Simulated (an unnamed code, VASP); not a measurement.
## Ge (amorphous Ge): VASP beside the unnamed code

One calculation is typed for both programs; each brings its own data sets. How far apart do they land? Of the first pair: The structure shown is the start of the unnamed-code relaxation below; VASP solves that cell, so the two are compared at the walk's first step.

Program: the unnamed code. Level of theory: plane waves, with VASP 6.6.1 beside it; PBE. Results are calculated unless marked as measured.

## (1) Set-up

The cell holds 61 atoms: 61 Ge. Its edges and angles: a = 10.458 Å, b = 12.513 Å, c = 11.743 Å, α = 89.8°, β = 92.8°, γ = 90.6°. As first built, before any earlier steps moved the atoms or strained the cell (in the runner's words): 61 atoms (61 Ge) placed at random at 5.68 g/cm^3, melted at 3500 K for 10 ps at fixed volume with the Tersoff potential (Tersoff, Phys. Rev. B 39, 5566 (1989)). Quenched from 3500 K to 100 K at 5 K/ps and fixed volume, held 5 ps, then minimised at fixed cell.

## (2) the unnamed code: relaxation, PBE

The unnamed code runs on its PAW soft_1 files.

The two programs are compared at the cell with which this relaxation starts, whose forces are those of its first step.

Contents of input.yaml:

```yaml
crystal:
  lattice:
    - [10.45426, -0.0553, -0.26773]
    - [-0.0553, 12.5124, 0.02253]
    - [-0.26773, 0.02253, 11.7404]
  atoms:
    - { symbol: Ge, position: [0.43719, 0.27928, 0.15441] }
    - { symbol: Ge, position: [0.61002, 0.71208, 0.82534] }
    - { symbol: Ge, position: [0.41293, 0.90941, 0.40812] }
    - { symbol: Ge, position: [0.98398, 0.23921, 0.82958] }
    - { symbol: Ge, position: [0.68625, 0.23807, 0.22366] }
    - { symbol: Ge, position: [0.95624, 0.5968, 0.71408] }
    - { symbol: Ge, position: [0.51691, 0.59172, 0.14534] }
    - { symbol: Ge, position: [0.30048, 0.58764, 0.23998] }
    - { symbol: Ge, position: [0.63834, 0.90195, 0.74665] }
    - { symbol: Ge, position: [0.06679, 0.80561, 0.42065] }
    - { symbol: Ge, position: [0.73152, 0.3434, 0.57603] }
    - { symbol: Ge, position: [0.79207, 0.37156, 0.36791] }
    - { symbol: Ge, position: [0.71261, 0.53365, 0.69707] }
    - { symbol: Ge, position: [0.85719, 0.37467, 0.95022] }
    - { symbol: Ge, position: [0.9984, 0.91149, 0.08317] }
    - { symbol: Ge, position: [0.05251, 0.45325, 0.58743] }
    - { symbol: Ge, position: [0.82112, 0.88831, 0.61414] }
    - { symbol: Ge, position: [0.98176, 0.50012, 0.37907] }
    - { symbol: Ge, position: [0.3708, 0.63109, 0.57058] }
    - { symbol: Ge, position: [0.35704, 0.15929, 0.86116] }
    - { symbol: Ge, position: [0.41116, 0.07175, 0.05464] }
    - { symbol: Ge, position: [0.18634, 0.05338, 0.15197] }
    - { symbol: Ge, position: [0.88414, 0.06714, 0.52331] }
    - { symbol: Ge, position: [0.28921, 0.73111, 0.39817] }
    - { symbol: Ge, position: [0.01817, 0.77681, 0.63117] }
    - { symbol: Ge, position: [0.6974, 0.04908, 0.89367] }
    - { symbol: Ge, position: [0.68282, 0.10987, 0.39716] }
    - { symbol: Ge, position: [0.72365, 0.77579, 0.44664] }
    - { symbol: Ge, position: [0.60855, 0.49731, 0.333] }
    - { symbol: Ge, position: [0.62735, 0.92612, 0.31667] }
    - { symbol: Ge, position: [0.55243, 0.18193, 0.5686] }
    - { symbol: Ge, position: [0.89186, 0.6881, 0.32565] }
    - { symbol: Ge, position: [0.0842, 0.60836, 0.90774] }
    - { symbol: Ge, position: [0.40537, 0.86724, 0.95] }
    - { symbol: Ge, position: [0.9363, 0.53948, 0.05426] }
    - { symbol: Ge, position: [0.59841, 0.6105, 0.51382] }
    - { symbol: Ge, position: [0.29251, 0.07989, 0.35185] }
    - { symbol: Ge, position: [0.6296, 0.96015, 0.09476] }
    - { symbol: Ge, position: [0.34725, 0.29066, 0.51333] }
    - { symbol: Ge, position: [0.85841, 0.72768, 0.11022] }
    - { symbol: Ge, position: [0.18655, 0.84702, 0.77311] }
    - { symbol: Ge, position: [0.37038, 0.69828, 0.77422] }
    - { symbol: Ge, position: [0.29058, 0.45087, 0.64582] }
    - { symbol: Ge, position: [0.47069, 0.98213, 0.60836] }
    - { symbol: Ge, position: [0.63635, 0.39973, 0.85867] }
    - { symbol: Ge, position: [0.19555, 0.30495, 0.91197] }
    - { symbol: Ge, position: [0.04197, 0.0074, 0.37041] }
    - { symbol: Ge, position: [0.47031, 0.44231, 0.00371] }
    - { symbol: Ge, position: [0.61609, 0.75285, 0.04452] }
    - { symbol: Ge, position: [0.2832, 0.49961, 0.86308] }
    - { symbol: Ge, position: [0.57782, 0.20851, 0.79261] }
    - { symbol: Ge, position: [0.39358, 0.40604, 0.33531] }
    - { symbol: Ge, position: [0.15873, 0.14427, 0.54485] }
    - { symbol: Ge, position: [0.87029, 0.21635, 0.08776] }
    - { symbol: Ge, position: [0.27189, 0.02818, 0.70829] }
    - { symbol: Ge, position: [0.1022, 0.46898, 0.19868] }
    - { symbol: Ge, position: [0.99798, 0.2076, 0.29027] }
    - { symbol: Ge, position: [0.15557, 0.27399, 0.12836] }
    - { symbol: Ge, position: [0.16701, 0.79638, 0.98133] }
    - { symbol: Ge, position: [0.92937, 0.06969, 0.9486] }
    - { symbol: Ge, position: [0.95422, 0.25998, 0.61757] }
kpoints:
  mp_grid: { grid: [1, 1, 1] }
hamiltonian:
  xc: pbe
  pseudopotentials: { kind: paw, paw: { folder: soft_1 } }
scf:
  occupations: { method: gaussian, width: 0.025 }
output:
  forces: true
  eigenvalues: true
  stress: true
relax:
  f_tol: 0.05
  max_steps: 70
```

The run is started by

```sh
> dft run input.yaml --threads 4 --pin off --max-ram 8192MiB --backend cpu --events-out ev --progress --plain --runs-dir out
```

Numbers of over 12 decimals in the logs are rounded to 6 here.

Log:

```text
Warning: output.stress: scf.convergence.dr2_threshold = 1e-7 eV (the SCF's general default) is looser than the 6.1e-9 eV advised for a printed stress (1e-10 eV for each atom of the cell: 61). What an SCF threshold leaves in a stress goes as its square root, and in the free energy as the threshold itself, and one threshold admits the most on a small cell: [figures from the program's tests cut] Every solve of this run  [...]
Engine: dft, aarch64-unknown-linux-gnu
Pseudopotentials: kind: paw
Pseudopotential: Ge, paw, valence charge 14, recommended cutoff 420 eV (normal), soft_1/Ge.paw
Functional definition: PBE
  parameter kappa = 0.804
  parameter beta = 0.066725
  exchange = pbe_x(kappa = kappa, mu = beta*pi^2/3)
  correlation = pbe_c(beta = beta)
Crystal: 61 atoms, lattice volume = 1534.799 Å³
Basis set: ecut = 420 eV, 30017 PW (Γ), exchange–correlation on 144×180×160 points (8 copies of the dense FFT grid, shifted against one another)
Bands: 513, of which v1, the nominal top of the filled ones, is band 427 counted from 1 (426 counted from 0)
Symmetry: 1 space group operations
Space group: P1 (ITA 1), of the structure as read, at distance tolerance 1.2e-4 Å
k-points: 1
Non-local potential: Ge, projectors of the file, l = 0: 2, l = 1: 2, l = 2: 3, l = 3: 1
PAW form: soft (Blöchl's): semilocal exchange-correlation on the pseudo side does not see the compensation charge
PAW one-centre angular grid: Ge, 590 points (default); XC on 64 Gauss nodes
Initial density: superposition of atomic densities (chi_scale 0.1, normalization cell)
Initial wavefunctions: pseudopotential atomic-orbital guess
Functional: x = pbe(κ = 0.804, μ = 0.219515), c = pbe(β = 0.066725)
SCF iter   1: F=—  HF=-261982.773183 eV  |F-HF|=—  |Δ(HF+E_count)|=         —  Δρ=2.58e-2  dr2=1.06e1  ethr=3.10e-3  ⟨swp⟩=6.0  Hψ=1805  notcnv=0
preconditioner: auto → Resta (q_TF=auto, 2.474 Å⁻¹)  ε∞=2.6  [insulator: Δε(μ)=0.523 eV  Ē_g=21.706 eV  σ=0.025 eV  W_gap=1.00  n_scr=394 (ndim 8)  ℏωp=27.7 eV  f_vac=0.037  D(μ)=0.00/eV (n_scr^D=0)  ε∞_Penn≈2.6]
SCF iter   2: F=—  HF=-261981.934765 eV  |F-HF|=—  |Δ(HF+E_count)|=   8.38e-1  Δρ=1.50e-2  dr2=4.04e0  ethr=1.24e-3  ⟨swp⟩=2.0  Hψ=597  notcnv=0  defer=79
SCF iter   3: F=—  HF=-261982.202026 eV  |F-HF|=—  |Δ(HF+E_count)|=   2.67e-1  Δρ=7.58e-3  dr2=6.99e0  ethr=4.73e-4  ⟨swp⟩=3.0  Hψ=529  notcnv=0  defer=79
SCF iter   4: F=—  HF=-261981.723857 eV  |F-HF|=—  |Δ(HF+E_count)|=   4.78e-1  Δρ=2.34e-3  dr2=9.39e-1  ethr=4.73e-4  ⟨swp⟩=2.0  Hψ=596  notcnv=0  defer=80
SCF iter   5: F=—  HF=-261981.641379 eV  |F-HF|=—  |Δ(HF+E_count)|=   8.25e-2  Δρ=8.95e-4  dr2=3.93e-2  ethr=1.10e-4  ⟨swp⟩=2.0  Hψ=511  notcnv=0  defer=80
SCF iter   6: F=—  HF=-261981.650991 eV  |F-HF|=—  |Δ(HF+E_count)|=   9.61e-3  Δρ=5.49e-4  dr2=2.86e-2  ethr=4.60e-6  ⟨swp⟩=2.0  Hψ=568  notcnv=0  defer=80
SCF iter   7: F=—  HF=-261981.652641 eV  |F-HF|=—  |Δ(HF+E_count)|=   1.65e-3  Δρ=2.88e-4  dr2=3.28e-3  ethr=3.35e-6  ⟨swp⟩=2.0  Hψ=502  notcnv=0  defer=80
SCF iter   8: F=—  HF=-261981.654616 eV  |F-HF|=—  |Δ(HF+E_count)|=   1.97e-3  Δρ=1.39e-4  dr2=1.39e-3  ethr=3.84e-7  ⟨swp⟩=2.0  Hψ=540  notcnv=0  defer=80
SCF iter   9: F=—  HF=-261981.655113 eV  |F-HF|=—  |Δ(HF+E_count)|=   4.97e-4  Δρ=7.27e-5  dr2=7.05e-4  ethr=1.63e-7  ⟨swp⟩=2.0  Hψ=518  notcnv=0  defer=80
SCF iter  10: F=-261981.655225 eV  HF=-261981.655179 eV  |F-HF|=4.65e-5  |Δ(HF+E_count)|=   6.62e-5  Δρ=3.70e-5  dr2=4.70e-5  ethr=7.32e-9  ⟨swp⟩=8.0  Hψ=2483  notcnv=0
SCF 1 converged in 10 iterations: F = -261981.655225 eV  dr2 = 4.70e-5
  greatest PAW one-centre occupation: 0.998 electrons in one spin orbital (limit 2), on the Ge atom at site 33 (counted from 0), in its partial waves of l = 2
relax step   1: F+E_penalty+E_count = -261981.65522547 eV  Δ(F+E_penalty+E_count) = +0.000e0 eV  max|allowed force component| = 2.343e-1 eV/Å  Δτ_max = 0.0000 Å  (10 SCF iters, dr2 threshold 6.25e-5 eV, accepted)
Initial density: handed on by an earlier stage of this run
Initial wavefunctions: those handed on with the density
[...]
--- Relaxed structure (9 steps of the walk, 8 accepted, 0 SCFs on fresh bases) ---
  F+E_penalty+E_count = -261981.89324308 eV   max|allowed force component| = 4.099e-2 eV/Å
  atoms:
    - { symbol: Ge, position: [0.446762, 0.286264, 0.152142] }
    - { symbol: Ge, position: [0.592653, 0.722263, 0.837281] }
    - { symbol: Ge, position: [0.414125, 0.908206, 0.418121] }
    - { symbol: Ge, position: [0.977917, 0.241170, 0.832864] }
    - { symbol: Ge, position: [0.691874, 0.240101, 0.229252] }
    - { symbol: Ge, position: [0.954276, 0.594812, 0.709012] }
    - { symbol: Ge, position: [0.510595, 0.592035, 0.148102] }
    - { symbol: Ge, position: [0.298889, 0.586797, 0.245380] }
    - { symbol: Ge, position: [0.642331, 0.905275, 0.751210] }
    - { symbol: Ge, position: [0.065265, 0.799378, 0.422332] }
    - { symbol: Ge, position: [0.744340, 0.337107, 0.566944] }
    - { symbol: Ge, position: [0.781453, 0.381568, 0.362459] }
    - { symbol: Ge, position: [0.718134, 0.513674, 0.683564] }
    - { symbol: Ge, position: [0.856113, 0.375589, 0.956032] }
    - { symbol: Ge, position: [1.008532, 0.909376, 0.072201] }
    - { symbol: Ge, position: [0.050939, 0.454369, 0.582159] }
    - { symbol: Ge, position: [0.817851, 0.889552, 0.611669] }
    - { symbol: Ge, position: [0.978142, 0.498193, 0.374717] }
    - { symbol: Ge, position: [0.375904, 0.625585, 0.569590] }
    - { symbol: Ge, position: [0.355608, 0.156364, 0.862007] }
    - { symbol: Ge, position: [0.401994, 0.091492, 0.063422] }
    - { symbol: Ge, position: [0.183680, 0.052387, 0.159150] }
    - { symbol: Ge, position: [0.881197, 0.067351, 0.520759] }
    - { symbol: Ge, position: [0.289477, 0.729204, 0.404006] }
[...]
- { symbol: Ge, position: [0.873041, 0.218631, 0.093456] }
    - { symbol: Ge, position: [0.274759, 0.026950, 0.708231] }
    - { symbol: Ge, position: [0.102163, 0.473933, 0.196671] }
    - { symbol: Ge, position: [1.026526, 0.193404, 0.277949] }
    - { symbol: Ge, position: [0.162331, 0.282721, 0.124225] }
    - { symbol: Ge, position: [0.169970, 0.794556, 0.966977] }
    - { symbol: Ge, position: [0.922954, 0.072729, 0.952053] }
    - { symbol: Ge, position: [0.962028, 0.255989, 0.618325] }
```

The job ended after 4.2 min (4 threads of Arm Neoverse V1, shared host; peak memory 2.3 GiB).

The column dr2 measures how far the density is from self-consistency, as an energy; F and HF (Harris–Foulkes) agree once it is small.

## (3) VASP: single point, PBE, start cell, pair 1

The same cell, functional, mesh and smearing now go to VASP, with its own data sets.

Lines of VASP's logs that name or quote its potential files are left out.

Contents of INCAR:

```
SYSTEM = Ge
PREC = Accurate
ENCUT = 410
EDIFF = 1E-06
NELM = 120
ISMEAR = 0
SIGMA = 0.025
LREAL = Auto
ALGO = Normal
GGA = PE
NBANDS = 496
LORBIT = 11
LWAVE = .FALSE.
LCHARG = .FALSE.
ISIF = 2
LASPH = .TRUE.
GGA_COMPAT = .FALSE.
EFERMI = MIDGAP
NCORE = 2
```

Contents of POSCAR:

```
Ge
1.0
   10.4542600000     -0.0553000000     -0.2677300000
   -0.0553000000     12.5124000000      0.0225300000
   -0.2677300000      0.0225300000     11.7404000000
Ge
61
Direct
    0.4371887640      0.2792827628      0.1544118009
    0.6100236036      0.7120807741      0.8253363122
    0.4129279235      0.9094130642      0.4081176209
    0.9839845967      0.2392126214      0.8295758863
    0.6862509524      0.2380686840      0.2236607168
    0.9562401608      0.5967993263      0.7140785910
    0.5169121626      0.5917178727      0.1453410011
    0.3004849254      0.5876418573      0.2399840941
    0.6383406194      0.9019515191      0.7466510482
    0.0667930216      0.8056101425      0.4206527971
    0.7315209679      0.3434013596      0.5760292048
    0.7920739855      0.3715604294      0.3679083091
    0.7126125481      0.5336468237      0.6970686429
    0.8571932740      0.3746678772      0.9502193356
    0.9984038039      0.9114908312      0.0831715071
    0.0525084587      0.4532518903      0.5874285650
    0.8211242722      0.8883085294      0.6141380200
    0.9817573203      0.5001239288      0.3790738046
    0.3708020549      0.6310899707      0.5705816137
    0.3570380072      0.1592933565      0.8611632403
    0.4111621487      0.0717533238      0.0546373071
    0.1863392191      0.0533775039      0.1519697799
    0.8841390382      0.0671416082      0.5233124803
    0.2892057350      0.7311085277      0.3981684761
    0.0181686962      0.7768121638      0.6311678245
    0.6973975873      0.0490818523      0.8936670337
    0.6828228676      0.1098679751      0.3971616675
    0.7236457332      0.7757867995      0.4466426353
    0.6085514120      0.4973107047      0.3329974327
    0.6273514849      0.9261179337      0.3166668407
    0.5524343299      0.1819266516      0.5686011069
    0.8918602098      0.6881000407      0.3256511567
    0.0842021831      0.6083569088      0.9077405514
    0.4053660342      0.8672367590      0.9500008351
    0.9363034637      0.5394772487      0.0542589779
    0.5984092396      0.6104996369      0.5138204447
    0.2925140412      0.0798926611      0.3518461724
    0.6295966054      0.9601500696      0.0947608019
    0.3472467422      0.2906586571      0.5133317290
    0.8584108071      0.7276770931      0.1102200743
    0.1865484567      0.8470235833      0.7731134524
    0.3703845346      0.6982784382      0.7742181560
    0.2905836724      0.4508662638      0.6458161519
    0.4706873653      0.9821315384      0.6083599967
    0.6363527821      0.3997270232      0.8586730333
    0.1955494998      0.3049508663      0.9119692621
    0.0419713320      0.0073987133      0.3704107434
    0.4703109293      0.4423072008      0.0037095128
    0.6160887521      0.7528505059      0.0445200947
    0.2831955483      0.4996096352      0.8630765339
    0.5778158569      0.2085128059      0.7926136116
    0.3935836080      0.4060380687      0.3353059608
    0.1587344084      0.1442730859      0.5448491951
    0.8702921020      0.2163493764      0.0877592717
    0.2718879763      0.0281782654      0.7082857238
    0.1022002071      0.4689808019      0.1986811288
    0.9979754396      0.2075979197      0.2902721188
    0.1555745899      0.2739931076      0.1283583967
    0.1670104332      0.7963801013      0.9813269786
    0.9293745191      0.0696926599      0.9486006664
    0.9542156722      0.2599784440      0.6175696610
```

Contents of KPOINTS:

```
Automatic mesh
0
Gamma
1 1 1
0 0 0
```

Potentials, in the order of the species: Ge_d (PBE family, release 64).

The run is started by

```sh
> mpirun -np 8 vasp_gam
```

Log:

```text
[banner, memory and clock lines left out]
running    8 mpi-ranks, on    1 nodes
[...]
LDA part: xc-table for (Slater+PW92), standard interpolation
 POSCAR, INCAR and KPOINTS ok, starting setup
[...]
entering main loop
       N       E                     dE             d eps       ncg     rms          rms(c)
DAV:   1     0.161298156796E+05    0.16130E+05   -0.31375E+05  1032   0.473E+03
DAV:   2     0.370138644048E+04   -0.12428E+05   -0.12018E+05   992   0.108E+03
DAV:   3     0.454163363950E+03   -0.32472E+04   -0.31122E+04  1000   0.297E+02
DAV:   4    -0.196659432765E+03   -0.65082E+03   -0.60082E+03  1136   0.124E+02
[...]
DAV:  17    -0.262836296913E+03   -0.58624E-05   -0.58824E-05  1008   0.425E-02    0.260E-03
DAV:  18    -0.262836298739E+03   -0.18264E-05   -0.19632E-05   976   0.233E-02    0.165E-03
DAV:  19    -0.262836299555E+03   -0.81520E-06   -0.82339E-06   824   0.136E-02
   1 F= -.26283630E+03 E0= -.26283630E+03  d E =-.237089E-45
```

OUTCAR, selected parts (step 3):

```text
  Total      -29.4841420    -31.9178368    -30.3180594     -0.2431237     -0.1090518      0.1217757
  in kB      -30.7784995    -33.3190338    -31.6490259     -0.2537969     -0.1138392      0.1271217
  external PRESSURE =     -31.9155197 kB  Pullay stress =       0.0000000 kB

 POSITION                                       TOTAL-FORCE (eV/Angst)
 -----------------------------------------------------------------------------------
      4.51370      3.47380      1.70210        -0.008845      0.046336     -0.005120
      6.11700      8.89470      9.54250        -0.195159      0.131288      0.017189
      4.15730     11.36530      4.70140         0.074187      0.121380      0.057075
     10.05150      2.95740      9.48150         0.028521      0.068663      0.105026
      7.10120      2.94590      2.44750         0.133334      0.059757      0.135038
      9.77260      7.43060      8.14100         0.091853      0.014284     -0.022754
      5.33230      7.37850      1.58130        -0.088287     -0.121425      0.000150
      3.04460      7.34160      2.75030         0.059985     -0.112554      0.055028
      6.42360     11.26710      8.61540         0.016083      0.030215     -0.054674
      0.54110     10.08590      4.93890        -0.056743     -0.083026      0.047040
      7.47430      4.26930      6.57470         0.119733     -0.048335     -0.072089
      8.16150      4.61360      4.11570        -0.095895      0.034566      0.018096
      7.23370      6.65350      8.00510         0.031401     -0.010990     -0.063055
      8.68620      4.66200     10.93490        -0.015032     -0.072747      0.061853
[...]
-----------------------------------------------------------------------------------
    total drift:                                0.005629     -0.001842     -0.000318

  FREE ENERGIE OF THE ION-ELECTRON SYSTEM (eV)
  ---------------------------------------------------
  free  energy   TOTEN  =      -262.8362995546 eV

  energy  without entropy=     -262.8362995546  energy(sigma->0) =     -262.83629955

[... 3 further parts left out ...]
[key lines of the parts left out:]
E-fermi :   3.7184
```

The run ends at a pressure of -3.19 GPa, with forces up to 0.29 eV/Å.

## (4) Comparison

Known differences besides the potentials themselves: the cutoff is 420 eV in the unnamed code and 410 eV in VASP (PREC = Accurate, projectors in real space). Total energies have different zeros and are not compared.

Forces on 10 of the 61 atoms, those with the largest forces and the largest differences (eV/Å; atoms numbered as in POSCAR):

```tsv
atom	unnamed code x, y, z	VASP x, y, z
Ge2	-0.193, 0.128, 0.017	-0.195, 0.131, 0.017
Ge5	0.133, 0.061, 0.136	0.133, 0.060, 0.135
Ge26	0.050, -0.006, -0.045	0.055, -0.009, -0.044
Ge35	0.192, -0.007, -0.093	0.192, -0.007, -0.094
Ge37	-0.152, -0.143, -0.019	-0.149, -0.144, -0.021
Ge56	-0.066, 0.080, 0.068	-0.069, 0.085, 0.067
Ge57	0.012, -0.065, -0.179	0.014, -0.062, -0.176
Ge59	0.024, 0.052, -0.234	0.021, 0.053, -0.236
Ge60	-0.214, 0.152, 0.109	-0.219, 0.153, 0.107
Ge61	-0.042, 0.037, 0.034	-0.042, 0.041, 0.039
```

The forces differ by 1.9 meV/Å r.m.s., which is 2.6 % of the r.m.s. force of 0.074 eV/Å (both taken over all components).

## (5) the unnamed code: relaxation, PBE

This run makes the geometry at which the two programs are then compared.

The structure compared here is the end of the unnamed-code relaxation.

This is the run of step 2 again, met here at its other cell.

[end of part 1 of 2]

[Lines on the potential files, build, host, timing and source positions are cut from VASP's logs without a mark.]

[Logs are printed without paths, hosts, clocks, repeated set-up lines and the standing remarks that a program may print on its own settings, such as how far it seeks lower states.]

[Hosts, paths, dates, database ids (printed as entryN), source tags and the programs' standing remarks are cut or masked in the printed files.]

[VASP runs that did not converge can be left out without a line of their own.]
